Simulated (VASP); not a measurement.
# Vibrations of MnF2 at several levels of theory, part 2 of 4

Aim: the vibrations of MnF2 at the zone centre, at several levels of theory. The starting structure is a measured crystal structure from the Crystallography Open Database. These runs hold a net moment, 10.0 μB a cell; experiment finds antiferromagnetic order in this phase at low temperature (arxiv:0910.3137), so these aren't the modes of its ground state.

VASP 6.6.1.

## (2) Modes with LDA+U (Mn d 3.9 eV) (continued)

Level of this step: LDA, DFT+U (Mn d 3.9 eV), spin-polarised from a ferromagnetic start; plane waves and PAW (Mn_pv, F) (VASP).

Parts of OUTCAR (step 2):

```text
ion  position               nearest neighbor table
   1  0.500  0.500  0.500-   3 2.07   5 2.07   4 2.10   6 2.10   4 2.10   6 2.10
   2  0.000  0.000  0.000-   4 2.07   6 2.07   5 2.10   3 2.10   3 2.10   5 2.10
   3  0.805  0.195  0.500-   1 2.07   2 2.10   2 2.10
   4  0.695  0.695  0.000-   2 2.07   1 2.10   1 2.10
   5  0.195  0.805  0.500-   1 2.07   2 2.10   2 2.10
   6  0.305  0.305  0.000-   2 2.07   1 2.10   1 2.10

  LATTYP: Found a simple tetragonal cell.
 ALAT       =     4.8030081862
 C/A-ratio  =     0.6791288913

 Subroutine GETGRP returns: Found 16 space group operations
 (whereof  8 operations were pure point group operations)

The static configuration has the point symmetry D_2h.
 The point group associated with its full space group is D_4h.

 Found     24 irreducible k-points:

   k-points           NKPTS =     24   k-points in BZ     NKDIM =     24   number of bands    NBANDS=     41

   dimension x,y,z NGX =    36 NGY =   36 NGZ =   24
   dimension x,y,z NGXF=    72 NGYF=   72 NGZF=   48

   ENCUT  =  520.0 eV  38.22 Ry    6.18 a.u.   8.93  8.93  6.06*2*pi/ulx,y,z

   NELECT =      54.0000    total number of electrons

 k-points in reciprocal lattice and weights: Automatic mesh
   0.00000000  0.00000000  0.00000000       0.010
   0.25000000  0.00000000  0.00000000       0.042
   0.50000000  0.00000000  0.00000000       0.021
   0.25000000  0.25000000  0.00000000       0.042
   0.50000000  0.25000000  0.00000000       0.042
   0.50000000  0.50000000  0.00000000       0.010
   0.00000000  0.00000000  0.16666667       0.021
   0.25000000  0.00000000  0.16666667       0.083
   0.50000000  0.00000000  0.16666667       0.042
[...]
0.50000000  0.25000000  0.50000000       0.042
   0.50000000  0.50000000  0.50000000       0.010

atom =   1  type =  1  l = 2

 onsite density matrix

spin component  1

  0.9714 -0.0001  0.0225  0.0001 -0.0000
 -0.0001  0.9655 -0.0001  0.0191 -0.0000
  0.0225 -0.0001  0.9596  0.0001 -0.0000
  0.0001  0.0191  0.0001  0.9655 -0.0000
 -0.0000 -0.0000 -0.0000 -0.0000  0.9460

spin component  2

  0.0512 -0.0002  0.0279  0.0002  0.0000
 -0.0002  0.0421 -0.0001  0.0245 -0.0000
  0.0279 -0.0001  0.0345  0.0001 -0.0000
  0.0002  0.0245  0.0001  0.0421 -0.0000
  0.0000 -0.0000 -0.0000 -0.0000  0.0163

 occupancies and eigenvectors

  o =  0.0137  v =  0.0000  0.0000  0.0000  0.0000  0.0000 -0.5969 -0.0071  0.8022  0.0071  0.0000      0.0000  0.0000  0.0000  0.0000  0.0000  0.0000  0.0000  0.0000  0.0000  0.0000
  o =  0.0163  v =  0.0000  0.0000  0.0000  0.0000  0.0000 -0.0000 -0.0002  0.0000 -0.0002 -1.0000      0.0000  0.0000  0.0000  0.0000  0.0000  0.0000  0.0000  0.0000  0.0000  0.0000
  o =  0.0176  v =  0.0000  0.0000  0.0000  0.0000  0.0000  0.0021 -0.7071 -0.0110  0.7071  0.0000      0.0000  0.0000  0.0000  0.0000  0.0000  0.0000  0.0000  0.0000  0.0000  0.0000
  o =  0.0666  v =  0.0000  0.0000  0.0000  0.0000  0.0000 -0.0000  0.7071 -0.0000  0.7071 -0.0002      0.0000  0.0000  0.0000  0.0000  0.0000  0.0000  0.0000  0.0000  0.0000  0.0000
  o =  0.0720  v =  0.0000  0.0000  0.0000  0.0000  0.0000  0.8023 -0.0034  0.5969  0.0034  0.0000      0.0000  0.0000  0.0000  0.0000  0.0000  0.0000  0.0000  0.0000  0.0000  0.0000
  o =  0.9422  v = -0.6111 -0.0003  0.7916  0.0003 -0.0000  0.0000  0.0000  0.0000  0.0000  0.0000      0.0000  0.0000  0.0000  0.0000  0.0000  0.0000  0.0000  0.0000  0.0000  0.0000
  o =  0.9460  v = -0.0000  0.0003  0.0000  0.0003  1.0000  0.0000  0.0000  0.0000  0.0000  0.0000      0.0000  0.0000  0.0000  0.0000  0.0000  0.0000  0.0000  0.0000  0.0000  0.0000
  o =  0.9464  v = -0.0033 -0.7071 -0.0030  0.7071  0.0000  0.0000  0.0000  0.0000  0.0000  0.0000      0.0000  0.0000  0.0000  0.0000  0.0000  0.0000  0.0000  0.0000  0.0000  0.0000
  o =  0.9846  v = -0.0000 -0.7071 -0.0000 -0.7071  0.0004  0.0000  0.0000  0.0000  0.0000  0.0000      0.0000  0.0000  0.0000  0.0000  0.0000  0.0000  0.0000  0.0000  0.0000  0.0000
  o =  0.9888  v =  0.7916 -0.0031  0.6111  0.0031 -0.0000  0.0000  0.0000  0.0000  0.0000  0.0000      0.0000  0.0000  0.0000  0.0000  0.0000  0.0000  0.0000  0.0000  0.0000  0.0000

atom =   2  type =  1  l = 2

 onsite density matrix

spin component  1

  0.9714 -0.0004 -0.0225  0.0004  0.0000
 -0.0004  0.9655  0.0000 -0.0191 -0.0001
 -0.0225  0.0000  0.9596 -0.0000 -0.0000
  0.0004 -0.0191 -0.0000  0.9655 -0.0001
  0.0000 -0.0001 -0.0000 -0.0001  0.9460

spin component  2

  0.0513 -0.0005 -0.0279  0.0005  0.0000
 -0.0005  0.0421  0.0003 -0.0245 -0.0001
 -0.0279  0.0003  0.0345 -0.0003  0.0000
  0.0005 -0.0245 -0.0003  0.0421 -0.0001
  0.0000 -0.0001  0.0000 -0.0001  0.0163

 occupancies and eigenvectors

  o =  0.0137  v =  0.0000  0.0000  0.0000  0.0000  0.0000 -0.5969 -0.0022 -0.8023  0.0022  0.0000      0.0000  0.0000  0.0000  0.0000  0.0000  0.0000  0.0000  0.0000  0.0000  0.0000
  o =  0.0163  v =  0.0000  0.0000  0.0000  0.0000  0.0000 -0.0000 -0.1070 -0.0000 -0.1070 -0.9885      0.0000  0.0000  0.0000  0.0000  0.0000  0.0000  0.0000  0.0000  0.0000  0.0000
  o =  0.0176  v =  0.0000  0.0000  0.0000  0.0000  0.0000  0.0000 -0.6990  0.0000 -0.6990  0.1513      0.0000  0.0000  0.0000  0.0000  0.0000  0.0000  0.0000  0.0000  0.0000  0.0000
  o =  0.0665  v =  0.0000  0.0000  0.0000  0.0000  0.0000  0.1167  0.6993 -0.0906 -0.6993 -0.0000      0.0000  0.0000  0.0000  0.0000  0.0000  0.0000  0.0000  0.0000  0.0000  0.0000
  o =  0.0721  v =  0.0000  0.0000  0.0000  0.0000  0.0000 -0.7938  0.1044  0.5900 -0.1044 -0.0000      0.0000  0.0000  0.0000  0.0000  0.0000  0.0000  0.0000  0.0000  0.0000  0.0000
  o =  0.9422  v = -0.6111 -0.0052 -0.7915  0.0052 -0.0000  0.0000  0.0000  0.0000  0.0000  0.0000      0.0000  0.0000  0.0000  0.0000  0.0000  0.0000  0.0000  0.0000  0.0000  0.0000
  o =  0.9460  v = -0.0000  0.2275 -0.0000  0.2275  0.9468  0.0000  0.0000  0.0000  0.0000  0.0000      0.0000  0.0000  0.0000  0.0000  0.0000  0.0000  0.0000  0.0000  0.0000  0.0000
  o =  0.9464  v =  0.0000  0.6695  0.0000  0.6695 -0.3217  0.0000  0.0000  0.0000  0.0000  0.0000      0.0000  0.0000  0.0000  0.0000  0.0000  0.0000  0.0000  0.0000  0.0000  0.0000
  o =  0.9845  v =  0.0903  0.7020 -0.0790 -0.7020  0.0000  0.0000  0.0000  0.0000  0.0000  0.0000      0.0000  0.0000  0.0000  0.0000  0.0000  0.0000  0.0000  0.0000  0.0000  0.0000
  o =  0.9889  v = -0.7864  0.0847  0.6060 -0.0847 -0.0000  0.0000  0.0000  0.0000  0.0000  0.0000      0.0000  0.0000  0.0000  0.0000  0.0000  0.0000  0.0000  0.0000  0.0000  0.0000

 average (electrostatic) potential at core
       1 -71.3548       2 -71.3545       3 -76.7389       4 -76.7387       5 -76.7387
       6 -76.7387

 E-fermi :   2.7641

[...]
0.000000  0.000000  0.000000    -0.247039   -0.257663   -0.000000
      3.866208  0.936800  1.630931    -0.080679   -0.055838    0.000000
      3.338304  3.338304  0.000000     0.443990    0.440154    0.000000
      0.936800  3.866208  1.630931    -0.080679   -0.055838   -0.000000
      1.464704  1.464704  0.000000     0.443990    0.440154    0.000000

   4 f  =   10.815784 THz    67.957574 2PiTHz  360.775714 cm-1    44.730467 meV
             X         Y         Z           dx          dy          dz
      2.401504  2.401504  1.630931     0.000000   -0.000000    0.000000
      0.000000  0.000000  0.000000     0.000000   -0.000000    0.000000
      3.866208  0.936800  1.630931     0.353553   -0.353553    0.000000
      3.338304  3.338304  0.000000    -0.353553   -0.353553    0.000000
      0.936800  3.866208  1.630931    -0.353553    0.353553   -0.000000
      1.464704  1.464704  0.000000     0.353553    0.353553    0.000000

   5 f  =   10.664675 THz    67.008127 2PiTHz  355.735257 cm-1    44.105531 meV
             X         Y         Z           dx          dy          dz
      2.401504  2.401504  1.630931     0.000000    0.000000   -0.370240
      0.000000  0.000000  0.000000    -0.000000   -0.000000    0.370240
      3.866208  0.936800  1.630931    -0.000000    0.000000   -0.425983
      3.338304  3.338304  0.000000     0.000000    0.000000    0.425983
      0.936800  3.866208  1.630931     0.000000   -0.000000   -0.425983
      1.464704  1.464704  0.000000    -0.000000   -0.000000    0.425983

   6 f  =    9.654207 THz    60.659169 2PiTHz  322.029669 cm-1    39.926572 meV
             X         Y         Z           dx          dy          dz
      2.401504  2.401504  1.630931    -0.000000   -0.000000    0.452708
      0.000000  0.000000  0.000000    -0.000000   -0.000000    0.452708
      3.866208  0.936800  1.630931     0.000000   -0.000000   -0.384094
      3.338304  3.338304  0.000000    -0.000000   -0.000000   -0.384094
      0.936800  3.866208  1.630931    -0.000000    0.000000   -0.384094
      1.464704  1.464704  0.000000     0.000000    0.000000   -0.384094

   7 f  =    8.083643 THz    50.791025 2PiTHz  269.641296 cm-1    33.431245 meV
             X         Y         Z           dx          dy          dz
      2.401504  2.401504  1.630931    -0.698492    0.069645    0.000000
      0.000000  0.000000  0.000000     0.695119   -0.012249    0.000000
      3.866208  0.936800  1.630931    -0.071892   -0.019862    0.000000
      3.338304  3.338304  0.000000     0.074733   -0.028478   -0.000000
      0.936800  3.866208  1.630931    -0.071892   -0.019862   -0.000000
      1.464704  1.464704  0.000000     0.074733   -0.028478   -0.000000

   8 f  =    8.083643 THz    50.791025 2PiTHz  269.641296 cm-1    33.431245 meV
             X         Y         Z           dx          dy          dz
      2.401504  2.401504  1.630931     0.012249    0.695119   -0.000000
      0.000000  0.000000  0.000000    -0.069645   -0.698492   -0.000000
      3.866208  0.936800  1.630931     0.028478    0.074733   -0.000000
      3.338304  3.338304  0.000000     0.019862   -0.071892    0.000000
      0.936800  3.866208  1.630931     0.028478    0.074733    0.000000
      1.464704  1.464704  0.000000     0.019862   -0.071892   -0.000000

   9 f  =    7.795197 THz    48.978669 2PiTHz  260.019792 cm-1    32.238331 meV
             X         Y         Z           dx          dy          dz
      2.401504  2.401504  1.630931     0.000000   -0.000000   -0.000000
      0.000000  0.000000  0.000000     0.000000    0.000000   -0.000000
      3.866208  0.936800  1.630931    -0.000000   -0.000000    0.003892
      3.338304  3.338304  0.000000     0.000000    0.000000    0.707096
      0.936800  3.866208  1.630931     0.000000   -0.000000   -0.003892
      1.464704  1.464704  0.000000     0.000000   -0.000000   -0.707096

  10 f  =    7.795197 THz    48.978669 2PiTHz  260.019792 cm-1    32.238331 meV
             X         Y         Z           dx          dy          dz
      2.401504  2.401504  1.630931     0.000000    0.000000   -0.000000
      0.000000  0.000000  0.000000    -0.000000   -0.000000    0.000000
      3.866208  0.936800  1.630931    -0.000000   -0.000000    0.707096
      3.338304  3.338304  0.000000    -0.000000    0.000000   -0.003892
      0.936800  3.866208  1.630931     0.000000   -0.000000   -0.707096
      1.464704  1.464704  0.000000    -0.000000   -0.000000    0.003892

  11 f  =    6.244264 THz    39.233870 2PiTHz  208.286241 cm-1    25.824191 meV
             X         Y         Z           dx          dy          dz
      2.401504  2.401504  1.630931    -0.000000    0.000000    0.000000
      0.000000  0.000000  0.000000    -0.000000    0.000000   -0.000000
      3.866208  0.936800  1.630931    -0.353553   -0.353553   -0.000000
      3.338304  3.338304  0.000000    -0.353553    0.353553   -0.000000
      0.936800  3.866208  1.630931     0.353553    0.353553    0.000000
      1.464704  1.464704  0.000000     0.353553   -0.353553    0.000000

  12 f  =    4.376793 THz    27.500199 2PiTHz  145.994085 cm-1    18.100951 meV
             X         Y         Z           dx          dy          dz
      2.401504  2.401504  1.630931     0.228298   -0.085765   -0.000000
      0.000000  0.000000  0.000000     0.337212   -0.262579    0.000000
      3.866208  0.936800  1.630931    -0.056176   -0.144010    0.000000
      3.338304  3.338304  0.000000    -0.410764    0.431637   -0.000000
      0.936800  3.866208  1.630931    -0.056176   -0.144010    0.000000
      1.464704  1.464704  0.000000    -0.410764    0.431637   -0.000000

  13 f  =    4.376793 THz    27.500199 2PiTHz  145.994085 cm-1    18.100951 meV
             X         Y         Z           dx          dy          dz
      2.401504  2.401504  1.630931     0.262579    0.337212    0.000000
      0.000000  0.000000  0.000000     0.085765    0.228298   -0.000000
      3.866208  0.936800  1.630931    -0.431637   -0.410764   -0.000000
      3.338304  3.338304  0.000000     0.144010   -0.056176    0.000000
      0.936800  3.866208  1.630931    -0.431637   -0.410764   -0.000000
      1.464704  1.464704  0.000000     0.144010   -0.056176    0.000000
    [... 42 further lines ...]
      3.338304  3.338304  0.000000    -0.274501    0.175331    0.000000
      0.936800  3.866208  1.630931    -0.271235    0.170172    0.000000
      1.464704  1.464704  0.000000    -0.274501    0.175331    0.000000

 ELASTIC MODULI CONTR FROM IONIC RELAXATION (kBar)
 Direction    XX          YY          ZZ          XY          YZ          ZX
 --------------------------------------------------------------------------------
 XX         -33.8517     30.5781     17.1175     -0.0000     -0.0000      0.0000
 YY          30.5781    -33.8517     17.1175      0.0000      0.0000     -0.0000
 ZZ          17.1175     17.1175   -179.0134     -0.0000      0.0000      0.0000
 XY          -0.0000      0.0000      0.0000    -28.9236      0.0000     -0.0000
 YZ          -0.0000      0.0000      0.0000      0.0000   -161.0852      0.0000
 ZX           0.0000     -0.0000      0.0000     -0.0000      0.0000   -161.0853
 --------------------------------------------------------------------------------

 total charge
# of ion       s       p       d       tot
------------------------------------------
    1        0.181   6.168   4.974  11.323
    2        0.181   6.168   4.974  11.323
    3        1.725   4.359   0.000   6.084
    4        1.725   4.359   0.000   6.084
    5        1.725   4.359   0.000   6.084
    6        1.725   4.359   0.000   6.084
--------------------------------------------------
tot          7.263  29.773   9.948  46.984

 magnetization (x)
# of ion       s       p       d       tot
------------------------------------------
    1        0.020   0.019   4.612   4.651
    2        0.020   0.019   4.612   4.651
    3        0.007   0.061   0.000   0.068
    4        0.007   0.061   0.000   0.068
    5        0.007   0.061   0.000   0.068
    6        0.007   0.061   0.000   0.068
--------------------------------------------------
tot          0.068   0.282   9.224   9.574

[... 6 further parts left out ...]
```

The last energy, forces, stress and levels in OUTCAR belong to the last displaced cell, not to the cell of POSCAR.

LDA+U (Mn d 3.9 eV): the zone-centre modes are at the top B2g 493.1, Eu (3) 394.0, A1g 360.8, B1u (2) 355.7 cm⁻¹, at the bottom A2g 208.3, Eu (1) 146.0, B1u (1) 117.0, B1g 22.3 cm⁻¹, with 3 more of the listed ones between.

## (3) Modes with LDA+U (Mn d 3.9 eV) at the measured cell

The atoms were first relaxed in the fixed cell, in a run that isn't shown.

INCAR reads:

```
SYSTEM = MnF2
PREC = Accurate
ENCUT = 520
EDIFF = 1E-08
NELM = 100
ISMEAR = 0
SIGMA = 0.03
LREAL = .FALSE.
ALGO = Normal
GGA = CA
NBANDS = 41
ISPIN = 2
MAGMOM = 4 4 0 0 0 0
LDAU = .TRUE.
LDAUTYPE = 2
LDAUL = 2 -1
LDAUU = 3.9 0
LDAUJ = 0 0
LDAUPRINT = 1
LASPH = .TRUE.
LMAXMIX = 4
LORBIT = 11
LWAVE = .FALSE.
LCHARG = .FALSE.
KPAR = 8
IBRION = 6
NFREE = 2
POTIM = 0.015
NSW = 1
ISIF = 2
```

POSCAR reads:

```
MnF2
1.0
    4.8738000000      0.0000000000      0.0000000000
    0.0000000000      4.8738000000      0.0000000000
    0.0000000000      0.0000000000      3.3107000000
Mn F
2 4
Direct
    0.5000000000      0.5000000000      0.5000000000
    0.0000000000      0.0000000000      0.0000000000
    0.8059263424      0.1940736576      0.5000000000
    0.6940736576      0.6940736576      0.0000000000
    0.1940736576      0.8059263424      0.5000000000
    0.3059263424      0.3059263424      0.0000000000
```

KPOINTS reads:

```
Automatic mesh
0
Gamma
4 4 6
0 0 0
```

The projector-augmented-wave data sets are Mn_pv and F (LDA family, release 64).

On the command line:

```
mpirun -np 8 vasp_std
```

Log:

```text
[banner, memory and clock lines left out]
running    8 mpi-ranks, on    1 nodes
[...]
[... a notice as in an earlier step ...]

 LDA part: xc-table for (Slater(with rela. corr.)+CA(PZ))
 , standard interpolation
 POSCAR, INCAR and KPOINTS ok, starting setup
[...]
entering main loop
       N       E                     dE             d eps       ncg     rms          rms(c)
DAV:   1     0.664680737764E+03    0.66468E+03   -0.29893E+04  4032   0.149E+03
DAV:   2     0.188939705441E+02   -0.64579E+03   -0.59997E+03  4121   0.447E+02
DAV:   3    -0.390397107483E+02   -0.57934E+02   -0.57188E+02  4497   0.146E+02
DAV:   4    -0.399738543787E+02   -0.93414E+00   -0.93292E+00  4195   0.200E+01
[...]
DAV:  14    -0.400979386970E+02   -0.86860E-06   -0.25929E-06  4286   0.989E-03    0.772E-03
DAV:  15    -0.400979387339E+02   -0.36901E-07   -0.34998E-07  4518   0.483E-03    0.105E-03
DAV:  16    -0.400979387406E+02   -0.66520E-08   -0.35418E-08  3824   0.166E-03
   1 F= -.40097939E+02 E0= -.40097939E+02  d E =-.788086E-27  mag=    10.0000
[... from here on, the cycles between the ionic steps are left out ...]
   2 F= -.40096901E+02 E0= -.40096901E+02  d E =-.761214E-27  mag=    10.0000
   3 F= -.40096901E+02 E0= -.40096901E+02  d E =-.763078E-27  mag=    10.0000
   4 F= -.40097116E+02 E0= -.40097116E+02  d E =-.782045E-27  mag=    10.0000
   5 F= -.40097116E+02 E0= -.40097116E+02  d E =-.780993E-27  mag=    10.0000
   6 F= -.40097351E+02 E0= -.40097351E+02  d E =-.873679E-28  mag=    10.0000
   7 F= -.40097342E+02 E0= -.40097342E+02  d E =-.343824E-24  mag=    10.0000
   8 F= -.40097451E+02 E0= -.40097451E+02  d E =-.945220E-27  mag=    10.0000
   9 F= -.40097451E+02 E0= -.40097451E+02  d E =-.942862E-27  mag=    10.0000
 Finite differences progress:
  Degree of freedom:   4/  4
  Displacement:        2/  2
  Total:               8/  8
```

Elapsed: 76 s, on 8 MPI ranks of Intel Xeon 6975P-C (Granite Rapids), shared host; peak memory 3.5 GiB; 9 min of CPU time.

OUTCAR, selected parts (step 3):

```text
  Total       -2.0013310     -2.0013310     -2.4227415     -0.0010208      0.0303135     -0.0303135
  in kB      -40.7731499    -40.7731499    -49.3585536     -0.0207963      0.6175767     -0.6175765
  external PRESSURE =     -43.6349511 kB  Pullay stress =       0.0000000 kB

 POSITION                                       TOTAL-FORCE (eV/Angst)
 -----------------------------------------------------------------------------------
      2.43690      2.43690      1.65535         0.000088     -0.000088     -0.002342
      0.00000      0.00000      0.00000         0.001503     -0.001503     -0.050751
      3.92792      0.94588      1.64035        -0.001299      0.001299      0.064459
      3.38278      3.38278      0.00000        -0.000331     -0.000296     -0.008435
      0.94588      3.92792      1.65535        -0.000257      0.000257      0.005505
      1.49102      1.49102      0.00000         0.000296      0.000331     -0.008435
 -----------------------------------------------------------------------------------
    total drift:                                0.000091     -0.000087      0.000553

  FREE ENERGIE OF THE ION-ELECTRON SYSTEM (eV)
  ---------------------------------------------------
  free  energy   TOTEN  =       -40.0974508194 eV

  energy  without entropy=      -40.0974508194  energy(sigma->0) =      -40.09745082

 magnetization (x)
# of ion       s       p       d       tot
------------------------------------------
    1        0.020   0.018   4.619   4.657
    2        0.020   0.018   4.619   4.657
    3        0.006   0.056   0.000   0.063
    4        0.006   0.056   0.000   0.063
    5        0.006   0.056   0.000   0.063
    6        0.006   0.056   0.000   0.063
--------------------------------------------------
tot          0.066   0.261   9.238   9.565

[... 1 part as in an earlier step ...]

[... 2 further parts left out ...]
[key lines of the parts left out:]
E-fermi :   2.0956
```

The last energy, forces and stress in OUTCAR belong to the last displaced cell, not to that of POSCAR.

With LDA+U (Mn d 3.9 eV) at the measured cell the modes are at the top B2g 459.0, Eu (3) 348.0 cm⁻¹, at the bottom B1u (1) 122.8, B1g 72.3 cm⁻¹, with 7 more of the listed ones between; the largest shift is +50.0 cm⁻¹, in B1g, from LDA+U (Mn d 3.9 eV).

(Part 2 of 4 ends here.)

[Lines on the potential files, build, host, timing and source positions are cut from VASP's logs without a mark.]

[Logs are printed without paths, hosts, clocks, repeated set-up lines and the standing remarks that a program may print on its own settings, such as how far it seeks lower states.]

[Hosts, paths, dates, database ids (printed as entryN), source tags and the programs' standing remarks are cut or masked in the printed files.]
